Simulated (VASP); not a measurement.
# MgTi2 (P-62m) in VASP: further runs

The runs below take MgTi2 through single point, with PBEsol.

All numbers are computed with VASP 6.6.1; they aren't measurements. Logs are shortened: lines on timing, memory, paths and dates and some standing lists are left out, and cuts for length are marked.

**1. The cell of the first run**

It takes space group P-62m (No. 189, hexagonal). Conventional cell: a = 5.144 Å, b = 5.144 Å, c = 4.892 Å, α = 90.00°, β = 90.00°, γ = 120.00°. Within 3.9 Å of Mg (site symmetry -6) lie 9 Ti at 2.97 to 3.01 Å and 3 Mg at 2.97 Å. Ti (site symmetry m2m) has 8 Ti at 2.82 to 3.05 Å and 4 Mg at 3.01 Å within 3.7 Å. Ti (site symmetry -62m) has 6 Ti at 2.94 Å and 6 Mg at 2.97 Å within 3.9 Å.

**2. Single point, PBEsol**

Input file INCAR:

```
PREC = Accurate
ENCUT = 520
EDIFF = 1E-6
ISMEAR = 0
SIGMA = 0.1
LREAL = False
LASPH = True
NELM = 100
ALGO = Normal
ISIF = 2
LWAVE = False
LCHARG = False
GGA = PS
NBANDS = 35
```

Input file KPOINTS:

```
regular mesh
0
Gamma
  5 5 5
```

Input file POSCAR:

```
MgTi2
1.0
    5.1438870000      0.0000000000      0.0000000000
   -2.5719430000      4.4547370000      0.0000000000
    0.0000000000      0.0000000000      4.8917870000
Mg Ti
2 4
Direct
    0.6666666667      0.3333333333      0.0000000000
    0.3333333333      0.6666666667      0.0000000000
    0.0000000000      0.3161280000      0.5000000000
    0.6838720000      0.6838720000      0.5000000000
    0.3161280000      0.0000000000      0.5000000000
    0.0000000000      0.0000000000      0.0000000000
```

Potentials or basis: VASP PAW PBE potentials, release 64 (Mg, Ti_sv).

The run is started by

```bash
$ cat potpaw_PBE.64/Mg/POTCAR potpaw_PBE.64/Ti_sv/POTCAR > POTCAR
$ mpirun -np 1 vasp_std > vasp.out
```

OUTCAR:

```text
PREC = Accurate
   ENCUT = 520
   EDIFF = 1E-6
   ISMEAR = 0
   LREAL = False
   LASPH = True
   NELM = 100
   ISIF = 2
   GGA = PS

 ion  position               nearest neighbor table
   1  0.667  0.333  0.000-   6 2.97   2 2.97   2 2.97   6 2.97   2 2.97   6 2.97   4 3.01   4 3.01
                             3 3.01   3 3.01   5 3.01   5 3.01
   2  0.333  0.667  0.000-   6 2.97   1 2.97   1 2.97   6 2.97   1 2.97   6 2.97   5 3.01   5 3.01
                             4 3.01   4 3.01   3 3.01   3 3.01
   3  0.000  0.316  0.500-   5 2.82   4 2.82   1 3.01   1 3.01   2 3.01   2 3.01
   4  0.684  0.684  0.500-   3 2.82   5 2.82   1 3.01   1 3.01   2 3.01   2 3.01
   5  0.316  0.000  0.500-   3 2.82   4 2.82   2 3.01   2 3.01   1 3.01   1 3.01
   6  0.000  0.000  0.000-   1 2.97   2 2.97   2 2.97   1 2.97   1 2.97   2 2.97

  LATTYP: Found a hexagonal cell.
 ALAT       =     5.1438870000
 C/A-ratio  =     0.9509903697

  Lattice vectors:

 A1 = (   5.1438870000,   0.0000000000,   0.0000000000)
 A2 = (  -2.5719430000,   4.4547370000,   0.0000000000)
 A3 = (   0.0000000000,   0.0000000000,   4.8917870000)

Analysis of symmetry for initial positions (statically):
=====================================================================
 Subroutine PRICEL returns:
 Original cell was already a primitive cell.

 Routine SETGRP: Setting up the symmetry group for a
 hexagonal supercell.

 Subroutine GETGRP returns: Found 12 space group operations
 (whereof 12 operations were pure point group operations)
 out of a pool of 24 trial point group operations.

The static configuration has the point symmetry D_3h.

Analysis of symmetry for dynamics (positions and initial velocities):
=====================================================================
 Subroutine PRICEL returns:
 Original cell was already a primitive cell.

 Routine SETGRP: Setting up the symmetry group for a
 hexagonal supercell.

 Subroutine GETGRP returns: Found 12 space group operations
 (whereof 12 operations were pure point group operations)
 out of a pool of 24 trial point group operations.

The dynamic configuration has the point symmetry D_3h.

 Subroutine INISYM returns: Found 12 space group operations
 (whereof 12 operations are pure point group operations),
 and found     1 'primitive' translations

----------------------------------------------------------------------------------------

                                     Primitive cell

  volume of cell :     112.0937

  direct lattice vectors                    reciprocal lattice vectors
     5.143887000  0.000000000  0.000000000     0.194405515  0.112240050  0.000000000
    -2.571943000  4.454737000  0.000000000     0.000000000  0.224480143  0.000000000
     0.000000000  0.000000000  4.891787000     0.000000000  0.000000000  0.204424273

  length of vectors
     5.143887000  5.143886909  4.891787000     0.224480139  0.224480143  0.204424273

  position of ions in fractional coordinates (direct lattice)
     0.666666667  0.333333333  0.000000000
     0.333333333  0.666666667  0.000000000
     0.000000000  0.316128000  0.500000000
     0.683872000  0.683872000  0.500000000
     0.316128000  0.000000000  0.500000000
     0.000000000  0.000000000  0.000000000

  ion indices of the primitive-cell ions
   primitive index   ion index
                 1           1
                 2           2
                 3           3
                 4           4
                 5           5
                 6           6

----------------------------------------------------------------------------------------

 KPOINTS: regular mesh

Automatic generation of k-mesh.
 Grid dimensions read from file:
 generate k-points for:    5    5    5

 Generating k-lattice:

  Cartesian coordinates                     Fractional coordinates (reciprocal lattice)
     0.038881103  0.022448010  0.000000000     0.200000000  0.000000000  0.000000000
     0.000000000  0.044896029  0.000000000     0.000000000  0.200000000  0.000000000
     0.000000000  0.000000000  0.040884855     0.000000000  0.000000000  0.200000000

  Length of vectors
     0.044896028  0.044896029  0.040884855

  Shift w.r.t. Gamma in fractional coordinates (k-lattice)
     0.000000000  0.000000000  0.000000000

 Subroutine IBZKPT returns following result:
 ===========================================

 Found     15 irreducible k-points:

 Following reciprocal coordinates:
            Coordinates               Weight
  0.000000  0.000000  0.000000      1.000000
  0.200000  0.000000  0.000000      6.000000
  0.400000  0.000000  0.000000      6.000000
  0.200000  0.200000  0.000000      6.000000
  0.400000  0.200000  0.000000      6.000000
  0.000000  0.000000  0.200000      2.000000
  0.200000  0.000000  0.200000     12.000000
  0.400000  0.000000  0.200000     12.000000
  0.200000  0.200000  0.200000     12.000000
  0.400000  0.200000  0.200000     12.000000
  0.000000  0.000000  0.400000      2.000000
  0.200000  0.000000  0.400000     12.000000
  0.400000  0.000000  0.400000     12.000000
  0.200000  0.200000  0.400000     12.000000
  0.400000  0.200000  0.400000     12.000000
   k-points           NKPTS =     15   k-points in BZ     NKDIM =     15   number of bands    NBANDS=     35
   number of dos      NEDOS =    301   number of ions     NIONS =      6
   total plane-waves  NPLWV =  57600
   dimension x,y,z NGX =    40 NGY =   40 NGZ =   36
   dimension x,y,z NGXF=    80 NGYF=   80 NGZF=   72
   ions per type =               2   4
   NGX,Y,Z   is equivalent  to a cutoff of  12.93, 12.93, 12.23 a.u.
   NGXF,Y,Z  is equivalent  to a cutoff of  25.86, 25.86, 24.47 a.u.
 SYSTEM =  unknown system
   PREC   = accura    normal or accurate (medium, high low for compatibility)
   ISTART =      0    job   : 0-new  1-cont  2-samecut
   ICHARG =      2    charge: 1-file 2-atom 10-const
   ISPIN  =      1    spin polarized calculation?
   LNONCOLLINEAR =      F non collinear calculations
   LSORBIT =      F    spin-orbit coupling
   LASPH  =      T    aspherical Exc in radial PAW
   ENCUT  =  520.0 eV  38.22 Ry    6.18 a.u.   9.56  9.56  9.10*2*pi/ulx,y,z
   NELM   =    100;   NELMIN=  2; NELMDL= -5     # of ELM steps
   EDIFF  = 0.1E-05   stopping-criterion for ELM
   LREAL  =      F    real-space projection
   EDIFFG = 0.1E-04   stopping-criterion for IOM
   NSW    =      0    number of steps for IOM
   IBRION =     -1    ionic relax: 0-MD 1-quasi-New 2-CG
   NFREE  =      0    steps in history (QN), initial steepest desc. (CG)
   ISIF   =      2    stress and relaxation
   ISYM   =      2    0-nonsym 1-usesym 2-fastsym
   POTIM  = 0.5000    time-step for ionic-motion
   TEBEG  =    0.0;   TEEND  =   0.0 temperature during run
   PSTRESS=    0.0 pullay stress
   NELECT =      52.0000    total number of electrons
   NUPDOWN=      -1.0000    fix difference up-down
   EMIN   =  10.00;   EMAX   =-10.00  energy-range for DOS
   EFERMI =   0.00;   METHOD = LEGACY
   ISMEAR =     0;   SIGMA  =   0.10  broadening in eV -4-tet -1-fermi 0-gaus
   EFERMI_NEDOS =   21; number of points for ismear=-14 and -15
   IALGO  =     38    algorithm
   IMIX   =      4    mixing-type and parameters
     AMIX     =   0.40;   BMIX     =  1.00
     AMIX_MAG =   1.60;   BMIX_MAG =  1.00
  volume/ion in A,a.u.               =      18.68       126.07
  Fermi-wavevector in a.u.,A,eV,Ry     =   1.267308  2.394865 21.851912  1.606070
  Thomas-Fermi vector in A             =   2.400463
   LORBIT       =      0    0 simple, 1 ext, 2 COOP (PROOUT), +10 PAW based schemes
   GGA     = PS    functional components
   LHFCALC =     F    Hartree Fock is set to
   AEXX    =    0.0000 exact exchange contribution
   IVDW    =     0    specifies the selected vdW correction
   LEPSILON=     F    determine dielectric tensor
   LRPA    =     F    only Hartree local field effects (RPA)
 non-spin polarized calculation
 Gauss-broadening in eV      SIGMA  =   0.10
  energy-cutoff  :      520.00
  volume of cell :      112.09
 maximum number of plane-waves:      3036
 NGX is ok and might be reduce to    40
   NGX = 19   NGY = 19   NGZ = 19

 number of electron      52.0000012 magnetization

 Free energy of the ion-electron system (eV)
  ---------------------------------------------------
  ext. energy  EPLUGINS =         0.00000000
  ---------------------------------------------------
  free energy    TOTEN  =       -35.36250533 eV

  energy without entropy =      -35.30722976  energy(sigma->0) =      -35.33486755

 E-fermi :   5.9241     XC(G=0): -10.5904

 val. band max:        5.9169810457   @ k =   0.2000   0.2000   0.0000
 cond. band min:       5.9363855081   @ k =   0.4000   0.2000   0.4000
 fundamental gap:      0.0194044624
 Fermi energy:         5.9241491966

 k-point     1 :       0.0000    0.0000    0.0000
  band No.  band energies     occupation
      1     -50.6299      2.00000
      2     -50.5671      2.00000
      3     -50.5195      2.00000
      4     -50.5195      2.00000
      5     -27.1062      2.00000
      6     -27.0480      2.00000
[... 27 lines left out ...]
     34       7.7468      0.00000
     35       7.7564      0.00000

 k-point     2 :       0.2000    0.0000    0.0000
  band No.  band energies     occupation
      1     -50.6259      2.00000
      2     -50.5641      2.00000
      3     -50.5241      2.00000
      4     -50.5220      2.00000
      5     -27.0991      2.00000
      6     -27.0791      2.00000
[... 27 lines left out ...]
     34       7.7392      0.00000
     35       7.7855      0.00000

 k-point     3 :       0.4000    0.0000    0.0000
  band No.  band energies     occupation
      1     -50.6195      2.00000
      2     -50.5542      2.00000
      3     -50.5370      2.00000
      4     -50.5256      2.00000
      5     -27.1146      2.00000
      6     -27.0861      2.00000
[... 27 lines left out ...]
     34       7.8957      0.00000
     35       7.9814      0.00000

 k-point     4 :       0.2000    0.2000    0.0000
  band No.  band energies     occupation
      1     -50.6208      2.00000
      2     -50.5575      2.00000
      3     -50.5304      2.00000
      4     -50.5275      2.00000
      5     -27.0888      2.00000
      6     -27.0756      2.00000
[... 27 lines left out ...]
     34       7.8242      0.00000
     35       7.8917      0.00000

 k-point     5 :       0.4000    0.2000    0.0000
  band No.  band energies     occupation
      1     -50.6178      2.00000
      2     -50.5472      2.00000
      3     -50.5405      2.00000
      4     -50.5309      2.00000
      5     -27.0854      2.00000
      6     -27.0819      2.00000
[... 296 lines left out ...]
 k-point    13 :       0.4000    0.0000    0.4000
  band No.  band energies     occupation
      1     -50.6024      2.00000
      2     -50.5698      2.00000
      3     -50.5383      2.00000
      4     -50.5258      2.00000
      5     -27.1395      2.00000
      6     -27.0753      2.00000
[... 27 lines left out ...]
     34       7.7282      0.00000
     35       7.9433      0.00000

 k-point    14 :       0.2000    0.2000    0.4000
  band No.  band energies     occupation
      1     -50.6029      2.00000
      2     -50.5740      2.00000
      3     -50.5320      2.00000
      4     -50.5275      2.00000
      5     -27.1195      2.00000
      6     -27.0733      2.00000
[... 27 lines left out ...]
     34       7.7133      0.00000
     35       7.8445      0.00000

 k-point    15 :       0.4000    0.2000    0.4000
  band No.  band energies     occupation
      1     -50.6019      2.00000
      2     -50.5628      2.00000
      3     -50.5404      2.00000
      4     -50.5312      2.00000
      5     -27.1152      2.00000
      6     -27.0751      2.00000
[... 27 lines left out ...]
     34       7.8210      0.00000
     35       8.1022      0.00000

------------------------ aborting loop because EDIFF is reached ----------------------------------------

  FORCE on cell =-STRESS in cart. coord.  units (eV):
  Direction    XX          YY          ZZ          XY          YZ          ZX
  --------------------------------------------------------------------------------------
  -------------------------------------------------------------------------------------
  Total       -1.9920193     -1.9920195     -1.9592200     -0.0000002     -0.0000000      0.0000000
  in kB      -28.4723365    -28.4723388    -28.0035293     -0.0000032     -0.0000000      0.0000000
  external PRESSURE =     -28.3160682 kB  Pullay stress =       0.0000000 kB

 VOLUME and BASIS-vectors are now :
 -----------------------------------------------------------------------------
  energy-cutoff  :      520.00
  volume of cell :      112.09
      direct lattice vectors                 reciprocal lattice vectors
     5.143887000  0.000000000  0.000000000     0.194405515  0.112240050  0.000000000
    -2.571943000  4.454737000  0.000000000     0.000000000  0.224480143  0.000000000
     0.000000000  0.000000000  4.891787000     0.000000000  0.000000000  0.204424273

 POSITION                                       TOTAL-FORCE (eV/Angst)
 -----------------------------------------------------------------------------------
      2.57194      1.48491      0.00000        -0.000000      0.000000     -0.000000
      0.00000      2.96982      0.00000        -0.000000     -0.000000     -0.000000
     -0.81306      1.40827      2.44589         0.041977     -0.072707      0.000000
      1.75888      3.04647      2.44589         0.041977      0.072707     -0.000000
      1.62613      0.00000      2.44589        -0.083954      0.000000      0.000000
      0.00000      0.00000      0.00000        -0.000000      0.000000     -0.000000
 -----------------------------------------------------------------------------------
    total drift:                               -0.000001     -0.000001      0.000000

  FREE ENERGIE OF THE ION-ELECTRON SYSTEM (eV)
  ---------------------------------------------------
  free  energy   TOTEN  =       -35.3625053263 eV

  energy  without entropy=      -35.3072297648  energy(sigma->0) =      -35.33486755
```

Wall time 74 s (1 thread of Intel Xeon Platinum 8259CL at 2.50GHz (Skylake/Cascade Lake), shared host); peak memory 0.24 GiB.

What came out:

| Property | Result |
| --- | --- |
| Free energy | -35.3625 eV |
| Pressure | -2.8 GPa |
| Largest force | 0.084 eV/Å |
| Band gap on the k mesh | zero (bands 26 and 27 overlap by 0.46 eV) |

Forces in eV/Å, atoms in the order of the input:
```
Mg   0.000  0.000  0.000
Mg   0.000  0.000  0.000
Ti   0.042 -0.073  0.000
Ti   0.042  0.073  0.000
Ti  -0.084  0.000  0.000
Ti   0.000  0.000  0.000
```

Levels at points of the mesh, in eV from the Fermi level:
| k point | band 24 | band 25 | band 26 | band 27 | band 28 | band 29 |
| --- | --- | --- | --- | --- | --- | --- |
| (0.00, 0.00, 0.00) | -0.58 | -0.39 | -0.33 | -0.33 | 0.12 | 0.32 |

Caveat: the PAW data sets were made with another functional, which shifts forces and pressure a little.

[end of part 1 of 3]
